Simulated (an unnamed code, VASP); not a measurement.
# AgI in two plane-wave programs, part 2 of 2

One calculation is typed for both programs; each brings its own data sets and cutoff. How far apart do they land? The cell is taken from a series of VASP runs on this material, whose earlier steps may have relaxed, scaled or displaced it; both programs get it as it stands. Other levels of theory on this material are compared in a session of their own.

VASP 6.6.1 and the unnamed code.

So far. Step 2 (VASP: band structure, LDA, spin-orbit coupling): The run ends at a pressure of -5.25 GPa.

## 3. The unnamed code: band structure, LDA, spin-orbit coupling

Level of this step: the unnamed code beside VASP: Kohn-Sham DFT, plane waves, LDA, spin-orbit coupling (unnamed code).

The unnamed code runs on its fully relativistic PAW (standard-fr) files.

The same cell, functional (in two slightly different forms), mesh and smearing now go to the unnamed code, which takes its cutoff from its data sets.

File input.yaml:

```yaml
crystal:
  lattice:
    - [0.0, 3.0845, 3.0845]
    - [3.0845, 0.0, 3.0845]
    - [3.0845, 3.0845, 0.0]
  atoms:
    - { symbol: Ag, position: [0.0, 0.0, 0.0] }
    - { symbol: I, position: [0.5, 0.5, 0.5] }
hamiltonian:
  xc: lda
  pseudopotentials: { kind: paw_fr }
magnetization:
  noncollinear: true
  spin_orbit: true
kpoints:
  mp_grid: { grid: [8, 8, 8] }
  band_path:
    path:
      - [0.0, 0.0, 0.0]
      - [0.16667, 0.0, 0.16667]
      - [0.33333, 0.0, 0.33333]
      - [0.5, 0.0, 0.5]
      - [0.5, 0.08333, 0.58333]
      - [0.5, 0.18333, 0.68333]
      - [0.5, 0.25, 0.75]
      - [0.45, 0.3, 0.75]
      - [0.40833, 0.34167, 0.75]
      - [0.35, 0.35, 0.7]
      - [0.225, 0.225, 0.45]
      - [0.075, 0.075, 0.15]
      - [0.03333, 0.03333, 0.03333]
      - [0.23333, 0.23333, 0.23333]
      - [0.4, 0.4, 0.4]
      - [0.5, 0.5, 0.5]
      - [0.51667, 0.46667, 0.51667]
      - [0.55833, 0.38333, 0.55833]
      - [0.60833, 0.28333, 0.60833]
      - [0.60833, 0.25, 0.64167]
      - [0.55833, 0.25, 0.69167]
      - [0.51667, 0.25, 0.73333]
      - [0.5, 0.3, 0.7]
      - [0.5, 0.38333, 0.61667]
      - [0.5, 0.48333, 0.51667]
      - [0.475, 0.475, 0.55]
      - [0.425, 0.425, 0.65]
      - [0.38333, 0.38333, 0.73333]
      - [0.59167, 0.18333, 0.59167]
      - [0.55, 0.1, 0.55]
      - [0.5, 0.0, 0.5]
    npoints: 1
scf:
  occupations: { method: gaussian, width: 0.02 }
  n_extra_bands: 14
output:
  forces: true
  stress: true
  eigenvalues: true
```

On the command line:

```bash
$ dft run input.yaml --threads 2 --pin off --max-ram 4608MiB --backend cpu --events-out ev --progress --plain --runs-dir out
```

Numbers of over 12 decimals in the logs are rounded to 6 here.

Output:

```text
scf.n_extra_bands = 14 over 36 filled bands (N_el = 36.0): the run solves 50 bands
Engine: dft, aarch64-unknown-linux-gnu
Pseudopotentials: kind: paw_fr
Pseudopotential: Ag, paw_fr, valence charge 19, recommended cutoff 420 eV (normal), Ag.paw#standard-fr
Pseudopotential: I, paw_fr, valence charge 17, recommended cutoff 420 eV (normal), I.paw#standard-fr
Functional definition: SPW92
  exchange = slater_x
  correlation = pw_c
non-collinear run that drives no moment, with spin-orbit: no starting moment large enough to seed its density (crystal.atoms[].spin), no starting occupations that ask for one, no magnetisation constraint and no magnetic field, so the semilocal B_xc is pinned to zero
Crystal: 2 atoms, lattice volume = 58.693 Å³
Basis set: ecut = 420 eV, 1139 PW (Γ)
Bands: 50, of which v1, the nominal top of the filled ones, is band 36 counted from 1 (35 counted from 0)
Symmetry: 48 space group operations + 48 with time reversal
Magnetic group: BNS 225.117 (UNI 1619), of the structure as read, at distance tolerance 3.9e-5 Å
k-points: 29 of 512
Projection manifold: j_resolved (fully-relativistic pseudo-atomic orbitals)
Non-local potential: Ag, projectors of the file, l = 0: 3, l = 1: 4, l = 2: 4, l = 3: 2
Non-local potential: I, projectors of the file, l = 0: 2, l = 1: 4, l = 2: 4, l = 3: 4
PAW form: soft (Blöchl's): semilocal exchange-correlation on the pseudo side does not see the compensation charge
PAW frozen core: Ag, regenerated for the run's functional, and the local potential with it (the file was generated under x = pbe(κ = 0.804, μ = 0.219515), c = pbe(β = 0.066725))
PAW frozen core: I, regenerated for the run's functional, and the local potential with it (the file was generated under x = pbe(κ = 0.804, μ = 0.219515), c = pbe(β = 0.066725))
PAW one-centre angular grid: Ag, 590 points (default); XC on 64 Gauss nodes
PAW one-centre angular grid: I, 590 points (default); XC on 64 Gauss nodes
Initial density: superposition of atomic densities (chi_scale 0.1, normalization cell, long waves kept (reshape's long-wave potential 0.00 eV rms))
Initial wavefunctions: pseudopotential atomic-orbital guess
Functional: x = slater, c = lda
SCF iter   1: F=—  HF=-14820.027703 eV  |F-HF|=—  |Δ(HF+E_count)|=         —  Δρ=4.81e-2  dr2=2.14e0  dr2_m=0.00e0 (ungated)  ethr=3.10e-3  |M|=0.00e0 ∫|m|=0.00e0 μB  |m|>n=0.0e0 m-floor=0.0e0 τ_xc=0.0e0  β_m=0.30  ⟨swp⟩=8.9  Hψ=3803  notcnv=0  defer=76
preconditioner: auto → none  [insulator: Δε(μ)=0.115 eV  Ē_g=12.290 eV  σ=0.020 eV  W_gap=0.75  n_scr=14 (ndim 8)  ℏωp=20.6 eV  f_vac=0.034  D(μ)=0.35/eV (n_scr^D=0)  ε∞_Penn≈3.8]
SCF iter   2: F=—  HF=-14819.309859 eV  |F-HF|=—  |Δ(HF+E_count)|=   7.18e-1  Δρ=1.05e-2  dr2=8.49e-2  dr2_m=0.00e0 (ungated)  ethr=3.10e-3  |M|=0.00e0 ∫|m|=0.00e0 μB  |m|>n=0.0e0 m-floor=0.0e0 τ_xc=0.0e0  β_m=0.32  ⟨swp⟩=3.0  Hψ=1270  notcnv=0  defer=200
SCF iter   3: F=—  HF=-14819.285827 eV  |F-HF|=—  |Δ(HF+E_count)|=   2.40e-2  Δρ=4.60e-3  dr2=7.95e-3  dr2_m=0.00e0 (ungated)  ethr=2.36e-4  |M|=0.00e0 ∫|m|=0.00e0 μB  |m|>n=0.0e0 m-floor=0.0e0 τ_xc=0.0e0  β_m=0.42  ⟨swp⟩=3.0  Hψ=1300  notcnv=0  defer=200
SCF iter   4: F=—  HF=-14819.287262 eV  |F-HF|=—  |Δ(HF+E_count)|=   1.44e-3  Δρ=1.48e-3  dr2=6.21e-4  dr2_m=0.00e0 (ungated)  ethr=2.21e-5  |M|=0.00e0 ∫|m|=0.00e0 μB  |m|>n=0.0e0 m-floor=0.0e0 τ_xc=0.0e0  β_m=0.58  ⟨swp⟩=2.1  Hψ=1016  notcnv=0  defer=200
SCF iter   5: F=—  HF=-14819.288431 eV  |F-HF|=—  |Δ(HF+E_count)|=   1.17e-3  Δρ=2.83e-4  dr2=2.89e-5  dr2_m=0.00e0 (ungated)  ethr=1.72e-6  |M|=0.00e0 ∫|m|=0.00e0 μB  |m|>n=0.0e0 m-floor=0.0e0 τ_xc=0.0e0  β_m=0.74  ⟨swp⟩=2.0  Hψ=1132  notcnv=0  defer=200
SCF iter   6: F=—  HF=-14819.288439 eV  |F-HF|=—  |Δ(HF+E_count)|=   7.70e-6  Δρ=4.42e-5  dr2=1.08e-6  dr2_m=0.00e0 (ungated)  ethr=8.03e-8  |M|=0.00e0 ∫|m|=0.00e0 μB  |m|>n=0.0e0 m-floor=0.0e0 τ_xc=0.0e0  β_m=0.67  ⟨swp⟩=2.0  Hψ=1031  notcnv=0  defer=200
SCF iter   7: F=—  HF=-14819.288438 eV  |F-HF|=—  |Δ(HF+E_count)|=   9.93e-7  Δρ=1.25e-5  dr2=9.62e-8  dr2_m=0.00e0 (ungated)  ethr=2.78e-10  |M|=0.00e0 ∫|m|=0.00e0 μB  |m|>n=0.0e0 m-floor=0.0e0 τ_xc=0.0e0  β_m=0.84  ⟨swp⟩=13.4  Hψ=3890  notcnv=0
SCF iter   8: F=-14819.288438 eV  HF=-14819.288438 eV  |F-HF|=5.09e-11  |Δ(HF+E_count)|=   8.73e-8  Δρ=3.16e-7  dr2=6.54e-11  dr2_m=0.00e0 (ungated)  ethr=2.67e-10  |M|=0.00e0 ∫|m|=0.00e0 μB  |m|>n=0.0e0 m-floor=0.0e0 τ_xc=0.0e0  ⟨swp⟩=4.4  Hψ=2157  notcnv=0
SCF 1 converged in 8 iterations: F = -14819.288438 eV  dr2 = 6.54e-11
  greatest PAW one-centre occupation: 1.002 electrons in one spin orbital (limit 2), on the Ag atom at site 0 (counted from 0), in its partial waves of l = 0
NSCF: frozen V_eff on 31 k-points
SCF converged after 8 iterations
Magnetization: |M| = 0.0000 μB,  M = (+0.0000, +0.0000, +0.0000) μB
Absolute magnetization: 0.0000 μB (∫|m|)
  site 0: m = (+0.0000, +0.0000, +0.0000) μB, |m| = 0.0000 μB  (R = 1.27 Å)
  site 1: m = (+0.0000, +0.0000, +0.0000) μB, |m| = 0.0000 μB  (R = 1.27 Å)
Free energy (F): -14819.288438 eV
Harris-Foulkes:  -14819.288438 eV  (|F-HF|=5.09e-11)
Internal energy: -14819.288438 eV  (E = F + TS)
E sigma→0 (E₀):  -14819.288438 eV
Fermi energy:    8.880590 eV
--- Per-component energies (eV) ---
  E_band       = -714.303429
  E_kinetic    = 717.141658
  E_local      = -4751.948848  (includes V_loc(G=0)·N_el)
  E_nonlocal   = 2.838126
  E_hartree    = 2257.322353
  E_xc         = -308.924585
  E_vxc        = -360.506231  (∫ρ·V_xc dr)
  E_paw        = -8437.499352  (= ΣΔE_a)
  E_vpaw       = -836.473001  (= ΣTr[D̂ρ^β])
  E_aug_tail   = 0.000313  (compensation charges beyond the density's cutoff)
  E_ewald      = -4299.735297
  E_core_change = 1.517195  (= ΣΔE_core)
  E_smearing   = -0.000000  (= −TS)
  E_closure    = 0.000000  (closes the sum)
  Σ components = -14819.288438   (vs F -14819.288438, Δ=0.00e0)
--- Forces (eV/Å), atoms counted from 1 ---
  atom   1  Ag    -0.00000000    -0.00000000     0.00000000
  atom   2  I      0.00000000    -0.00000000    -0.00000000
  max |Σ_I F_I| component: 5.22e-29 eV/Å
--- Stress (GPa, compression-positive) ---
       -5.150626       0.000000      -0.000000
       -0.000000      -5.150626      -0.000000
       -0.000000       0.000000      -5.150626
  P = ⅓ Tr σ = -5.1506 GPa (-51.506 kbar)
--- Band table (eV; the first three rows and the last of 29) ---
  k-point 0: bands = [... 32 lower, 7.5796, 7.5796, 7.5796, 7.5796, 9.2115, 9.2115, 16.6498, 16.6498, ... 10 higher]
  k-point 1: bands = [... 32 lower, 7.2787, 7.2787, 7.7731, 7.7731, 10.1278, 10.1278, 15.4808, 15.4808, ... 10 higher]
  k-point 2: bands = [... 32 lower, 7.6407, 7.6407, 8.1912, 8.1912, 11.3272, 11.3272, 14.3854, 14.3854, ... 10 higher]
  k-point 28: bands = [... 32 lower, 6.2050, 6.2050, 6.5958, 6.5958, 11.4035, 11.4035, 14.2931, 14.2931, ... 10 higher]
```

It took 25 s on 2 threads of Arm Neoverse N1, shared host; peak memory 0.51 GiB.

## 4. Comparison

Known differences besides the potentials themselves: spin-orbit coupling enters by fully relativistic files in the unnamed code and inside the spheres in VASP; the two LDA forms differ slightly; the data sets hold 36 valence electrons in the unnamed code (fully relativistic PAW (standard-fr) files) and 18 in VASP; the cutoff is 420 eV in the unnamed code and 400 eV in VASP; VASP's log shows a relativistic correction to its local exchange, the unnamed code's none. Total energies have different zeros and are not compared.

Both answers:

```
                     quantity  unnamed  VASP  difference
               pressure (GPa)   -5.15  -5.25       +0.10
gap over the path points (eV)   0.264  0.288      -0.024
```

Levels at points of the path, from each program's valence-band top (eV; 8 filled, then empty):

```csv
k (reciprocal lattice),unnamed code,VASP
0.000 0.000 0.000,-3.14 -3.14 -2.34 -2.34 -1.17 -1.17 -1.17 -1.17 0.46 0.46 7.90 7.90 7.90 7.90,-3.16 -3.16 -2.29 -2.29 -1.17 -1.17 -1.17 -1.17 0.50 0.50 7.83 7.83 7.83 7.83
0.167 0.000 0.167,-3.17 -3.17 -2.21 -2.21 -1.74 -1.74 -1.33 -1.33 2.29 2.29 5.74 5.74 6.60 6.60,-3.18 -3.18 -2.19 -2.19 -1.73 -1.73 -1.33 -1.33 2.32 2.32 5.73 5.73 6.57 6.57
0.333 0.000 0.333,-3.08 -3.08 -2.44 -2.44 -2.22 -2.22 -1.85 -1.85 1.34 1.34 5.64 5.64 6.87 6.87,-3.09 -3.09 -2.43 -2.43 -2.22 -2.22 -1.85 -1.85 1.36 1.36 5.61 5.61 6.88 6.88
0.500 0.000 0.500,-2.89 -2.89 -2.86 -2.86 -2.75 -2.75 -2.29 -2.29 0.26 0.26 5.33 5.33 8.61 8.61,-2.90 -2.90 -2.84 -2.84 -2.76 -2.76 -2.29 -2.29 0.29 0.29 5.31 5.31 8.65 8.65
0.500 0.083 0.583,-2.90 -2.90 -2.81 -2.81 -2.63 -2.63 -2.24 -2.24 0.74 0.74 5.48 5.48 8.17 8.17,-2.91 -2.91 -2.82 -2.82 -2.62 -2.62 -2.24 -2.24 0.76 0.76 5.45 5.45 8.19 8.19
0.500 0.183 0.683,-2.89 -2.89 -2.81 -2.81 -2.55 -2.55 -2.17 -2.17 2.08 2.08 6.01 6.01 6.29 6.29,-2.89 -2.89 -2.83 -2.83 -2.55 -2.55 -2.17 -2.17 2.11 2.11 6.00 6.00 6.28 6.28
0.500 0.250 0.750,-2.87 -2.87 -2.82 -2.82 -2.54 -2.54 -2.15 -2.15 2.65 2.65 5.54 5.54 6.55 6.55,-2.87 -2.87 -2.83 -2.83 -2.55 -2.55 -2.15 -2.15 2.68 2.68 5.54 5.54 6.54 6.54
0.450 0.300 0.750,-3.00 -3.00 -2.73 -2.73 -2.55 -2.55 -1.94 -1.94 2.32 2.32 5.69 5.69 6.51 6.51,-3.00 -3.00 -2.74 -2.74 -2.56 -2.56 -1.94 -1.94 2.34 2.34 5.69 5.69 6.50 6.50
0.408 0.342 0.750,-3.08 -3.08 -2.71 -2.71 -2.55 -2.55 -1.61 -1.61 1.85 1.85 5.70 5.70 7.07 7.07,-3.09 -3.09 -2.72 -2.72 -2.56 -2.56 -1.60 -1.60 1.87 1.87 5.69 5.69 7.06 7.06
0.350 0.350 0.700,-3.12 -3.12 -2.63 -2.63 -2.55 -2.55 -1.21 -1.21 2.08 2.08 5.61 5.61 6.98 6.98,-3.13 -3.13 -2.63 -2.63 -2.56 -2.56 -1.20 -1.20 2.10 2.10 5.61 5.61 6.96 6.96
```

Among the levels compared at these points, filled levels agree within 48 meV and empty ones within 67 meV. The unnamed code's pressure holds a Pulay correction of 0.03 GPa; VASP's holds none.

## 5. What came out

```json
{
  "difference in gap over the path points (band structure, LDA, spin-orbit coupling)": "-0.024 eV"
}
```

The difference in gap over the path points is -0.024 eV (band structure, LDA, spin-orbit coupling), within the 0.08 eV picked in this series as the mark of a large difference. 7 further runs of this series are not shown here. Such differences can come from data sets, numerical settings and the points named under the comparisons, not from the functional's error against experiment.

[Lines on the potential files, build, host, timing and source positions are cut from VASP's logs without a mark.]

[Logs are printed without paths, hosts, clocks, repeated set-up lines and the standing remarks that a program may print on its own settings, such as how far it seeks lower states.]

[Hosts, paths, dates, database ids (printed as entryN), source tags and the programs' standing remarks are cut or masked in the printed files.]
